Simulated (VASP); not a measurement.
# Hf2SnC (P6_3/mmc) in VASP: notebook, part 4 of 4

VASP 6.6.1.

## 6. Single point, PBEsol (17.47 Å³/atom)

This run uses another cell than the first one, of 17.47 Å³/atom.

INCAR reads:

```
SYSTEM = Hf2SnC
  PREC = Accurate
  ENCUT = 520
  EDIFF = 1E-7
  ISMEAR = 0
  SIGMA = 0.1
  LREAL = .FALSE.
  LASPH = .TRUE.
  NELM = 100
  ALGO = Normal
  ISIF = 2
  LWAVE = .FALSE.
  LCHARG = .FALSE.
  GGA = PS
  NBANDS = 48
```

KPOINTS reads:

```
regular mesh
0
G
  12 12 4
  0 0 0
```

POSCAR reads:

```
Hf2SnC
1.0
    3.3411717091      0.0000000000      0.0000000000
   -1.6705858545      2.8935395785      0.0000000000
    0.0000000000      0.0000000000     14.4547346199
Hf Sn C
4 2 2
Direct
    0.3333333333      0.6666666667      0.0841718802
    0.6666666667      0.3333333333      0.5841718802
    0.6666666667      0.3333333333      0.9158281198
    0.3333333333      0.6666666667      0.4158281198
    0.3333333333      0.6666666667      0.7500000000
    0.6666666667      0.3333333333      0.2500000000
    0.0000000000      0.0000000000      0.0000000000
    0.0000000000      0.0000000000      0.5000000000
```

Potentials or basis: VASP PAW PBE potentials, release 64 (Hf_pv, Sn_d, C).

Command:

```bash
$ cat potpaw_PBE.64/Hf_pv/POTCAR potpaw_PBE.64/Sn_d/POTCAR potpaw_PBE.64/C/POTCAR > POTCAR
$ mpirun -np 1 vasp_std > vasp.out
```

OUTCAR:

```text
SYSTEM = Hf2SnC
   PREC = Accurate
   ENCUT = 520
   EDIFF = 1E-7
   ISMEAR = 0
   LREAL = .FALSE.
   LASPH = .TRUE.
   NELM = 100
   ISIF = 2
   GGA = PS

 ion  position               nearest neighbor table
   1  0.333  0.667  0.084-   7 2.28   7 2.28   7 2.28   6 3.08   6 3.08   6 3.08   3 3.11   3 3.11
                             3 3.11
   2  0.667  0.333  0.584-   8 2.28   8 2.28   8 2.28   5 3.08   5 3.08   5 3.08   4 3.11   4 3.11
                             4 3.11
   3  0.667  0.333  0.916-   7 2.28   7 2.28   7 2.28   5 3.08   5 3.08   5 3.08   1 3.11   1 3.11
                             1 3.11
[... 1445 lines left out ...]
  Total       -3.9070020     -3.9070020     -3.9576138     -0.0000000      0.0000000     -0.0000000
  in kB      -44.7935901    -44.7935901    -45.3738516     -0.0000000      0.0000000     -0.0000000
  external PRESSURE =     -44.9870106 kB  Pullay stress =       0.0000000 kB

 VOLUME and BASIS-vectors are now :
 -----------------------------------------------------------------------------
  energy-cutoff  :      520.00
  volume of cell :      139.75
      direct lattice vectors                 reciprocal lattice vectors
     3.341171709  0.000000000  0.000000000     0.299296201  0.172798742  0.000000000
    -1.670585855  2.893539578  0.000000000     0.000000000  0.345597485  0.000000000
     0.000000000  0.000000000 14.454734620     0.000000000  0.000000000  0.069181485

 POSITION                                       TOTAL-FORCE (eV/Angst)
 -----------------------------------------------------------------------------------
     -0.00000      1.92903      1.21668         0.000000     -0.000000     -0.058493
      1.67059      0.96451      8.44405        -0.000000      0.000000     -0.058493
      1.67059      0.96451     13.23805        -0.000000      0.000000      0.058493
     -0.00000      1.92903      6.01069         0.000000     -0.000000      0.058493
     -0.00000      1.92903     10.84105        -0.000000     -0.000000      0.000000
      1.67059      0.96451      3.61368         0.000000     -0.000000      0.000000
      0.00000      0.00000      0.00000         0.000000      0.000000      0.000000
      0.00000      0.00000      7.22737         0.000000      0.000000      0.000000
 -----------------------------------------------------------------------------------
    total drift:                               -0.000000      0.000000     -0.000000

  FREE ENERGIE OF THE ION-ELECTRON SYSTEM (eV)
  ---------------------------------------------------
  free  energy   TOTEN  =       -76.5888058190 eV

  energy  without entropy=      -76.5667962574  energy(sigma->0) =      -76.57780104
```

OSZICAR:

```text
N       E                     dE             d eps       ncg     rms          rms(c)
DAV:   1     0.717162500075E+03    0.71716E+03   -0.37630E+04  5640   0.201E+03
DAV:   2     0.230397794197E+02   -0.69412E+03   -0.66843E+03  5536   0.576E+02
DAV:   3    -0.787944671134E+02   -0.10183E+03   -0.97387E+02  6408   0.167E+02
DAV:   4    -0.853917530482E+02   -0.65973E+01   -0.64796E+01  6920   0.402E+01
DAV:   5    -0.856698080143E+02   -0.27805E+00   -0.27749E+00  7264   0.846E+00    0.104E+02
DAV:   6    -0.765571705399E+02    0.91126E+01   -0.43620E+01  6328   0.209E+01    0.626E+01
DAV:   7    -0.766726049741E+02   -0.11543E+00   -0.66713E+00  6544   0.104E+01    0.171E+01
DAV:   8    -0.766047612873E+02    0.67844E-01   -0.74679E-01  6544   0.372E+00    0.318E+00
DAV:   9    -0.765908223894E+02    0.13939E-01   -0.13119E-01  7056   0.152E+00    0.156E+00
DAV:  10    -0.765889904510E+02    0.18319E-02   -0.23106E-02  6680   0.769E-01    0.702E-01
DAV:  11    -0.765888214839E+02    0.16897E-03   -0.26807E-03  7000   0.254E-01    0.230E-01
DAV:  12    -0.765888230840E+02   -0.16001E-05   -0.22081E-04  7016   0.649E-02    0.135E-01
DAV:  13    -0.765888048812E+02    0.18203E-04   -0.99000E-05  6696   0.341E-02    0.169E-02
DAV:  14    -0.765888057183E+02   -0.83717E-06   -0.10040E-05  6424   0.151E-02    0.466E-03
DAV:  15    -0.765888058412E+02   -0.12287E-06   -0.10306E-06  6560   0.382E-03    0.218E-03
DAV:  16    -0.765888058190E+02    0.22176E-07   -0.96736E-08  4200   0.152E-03
   1 F= -.76588806E+02 E0= -.76577801E+02  d E =-.220096E-01
```

It took 21 min on 1 thread of Intel Xeon 8259CL, shared host; peak memory 0.49 GiB.

What came out:

```yaml
Free_energy: -76.5888 eV
Pressure: -4.5 GPa
Largest_force: 0.058 eV/Å
Band_gap_on_the_k_mesh: zero (bands 38 and 39 overlap by 1.58 eV)
```

Forces in eV/Å, atoms in the order of the input:
```
Hf   0.000  0.000 -0.058
Hf   0.000  0.000 -0.058
Hf   0.000  0.000  0.058
Hf   0.000  0.000  0.058
Sn   0.000  0.000  0.000
Sn   0.000  0.000  0.000
C    0.000  0.000  0.000
C    0.000  0.000  0.000
```

Caveat: the cell stands under tension; the PAW data sets were made with another functional, which shifts forces and pressure a little; spin-orbit coupling is left out, which moves the levels of the heavy elements.

## 7. Single point, PBEsol (17.98 Å³/atom)

This run uses another cell than the first one, of 17.98 Å³/atom.

INCAR reads:

```
PREC = Accurate
ENCUT = 520
EDIFF = 1E-6
ISMEAR = 0
SIGMA = 0.1
LREAL = False
LASPH = True
NELM = 80
ALGO = Normal
ISIF = 2
LWAVE = False
LCHARG = False
GGA = PS
NBANDS = 48
```

KPOINTS reads:

```
Automatic mesh
0
Gamma
  12 12 4
```

POSCAR reads:

```
Hf2SnC
1.0
    3.3744525412      0.0000000000      0.0000000000
   -1.6872262706      2.9223616246      0.0000000000
    0.0000000000      0.0000000000     14.5837665935
Hf Sn C
4 2 2
Direct
    0.3333333333      0.6666666667      0.0832780110
    0.6666666667      0.3333333333      0.5832780110
    0.6666666667      0.3333333333      0.9167219890
    0.3333333333      0.6666666667      0.4167219890
    0.3333333333      0.6666666667      0.7500000000
    0.6666666667      0.3333333333      0.2500000000
    0.0000000000      0.0000000000      0.0000000000
    0.0000000000      0.0000000000      0.5000000000
```

Command:

```bash
$ cat potpaw_PBE.64/Hf_pv/POTCAR potpaw_PBE.64/Sn_d/POTCAR potpaw_PBE.64/C/POTCAR > POTCAR
$ mpirun -np 1 vasp_std > vasp.out
```

It took 16 min on 1 thread of Intel Xeon 8259CL, shared host; peak memory 0.5 GiB.

Results (log left out):

- Free energy: -76.4330 eV
- Pressure: -8.0 GPa
- Largest force: 0.059 eV/Å
- Band gap on the k mesh: zero (bands 38 and 39 overlap by 1.58 eV)

Forces on the atoms (eV/Å):
```
Hf   0.000  0.000 -0.059
Hf   0.000  0.000 -0.059
Hf   0.000  0.000  0.059
Hf   0.000  0.000  0.059
Sn   0.000  0.000  0.000
Sn   0.000  0.000  0.000
C    0.000  0.000  0.000
C    0.000  0.000  0.000
```

Levels at points of the mesh, in eV from the Fermi level:
```
           k point  band 35  band 36  band 37  band 38  band 39  band 40  band 41  band 42
(0.00, 0.00, 0.00)     0.15     0.77     0.77     0.81     0.81     0.82     2.16     2.16
(0.50, 0.00, 0.00)    -2.22    -2.08    -1.90    -1.86     1.13     1.48     2.05     2.17
(0.00, 0.00, 0.50)     0.54     0.54     0.79     0.79     0.79     0.79     2.33     2.33
(0.50, 0.00, 0.50)    -2.14    -2.14    -1.87    -1.87     1.63     1.63     1.72     1.72
```

Caveat: the cell stands under tension; the PAW data sets were made with another functional, which shifts forces and pressure a little; spin-orbit coupling is left out, which moves the levels of the heavy elements.

## 8. Overview

```csv
cell,gap on the mesh (eV),pressure (GPa),largest force (eV/Å)
"a = 3.189, b = 3.189, c = 14.021 Å, angles 90.0, 90.0, 120.0°, 8 atoms, atomic positions A",none,17.1,0.05
"a = 3.227, b = 3.227, c = 14.139 Å, angles 90.0, 90.0, 120.0°, 8 atoms, atomic positions B",none,10.3,0.06
"a = 3.268, b = 3.268, c = 14.232 Å, angles 90.0, 90.0, 120.0°, 8 atoms, atomic positions C",none,4.5,0.05
"a = 3.306, b = 3.306, c = 14.332 Å, angles 90.0, 90.0, 120.0°, 8 atoms, atomic positions D",none,-0.3,0.06
"a = 3.341, b = 3.341, c = 14.455 Å, angles 90.0, 90.0, 120.0°, 8 atoms, atomic positions E",none,-4.5,0.06
"a = 3.374, b = 3.374, c = 14.584 Å, angles 90.0, 90.0, 120.0°, 8 atoms, atomic positions F",none,-8.0,0.06
```

Alike in all rows: task single point; level PBEsol; potentials or basis VASP PAW PBE potentials, release 64 (Hf_pv, Sn_d, C); no spin polarisation; k mesh 12 × 12 × 4; cutoff (eV) 520; smearing gaussian 0.1 eV.

Caveats: the PAW data sets were made with another functional, which shifts forces and pressure a little; spin-orbit coupling is left out, which moves the levels of the heavy elements; the cell stands under pressure (at least some runs); the cell stands under tension (at least some runs).

Absolute energies hang on the potentials; compare differences alone.
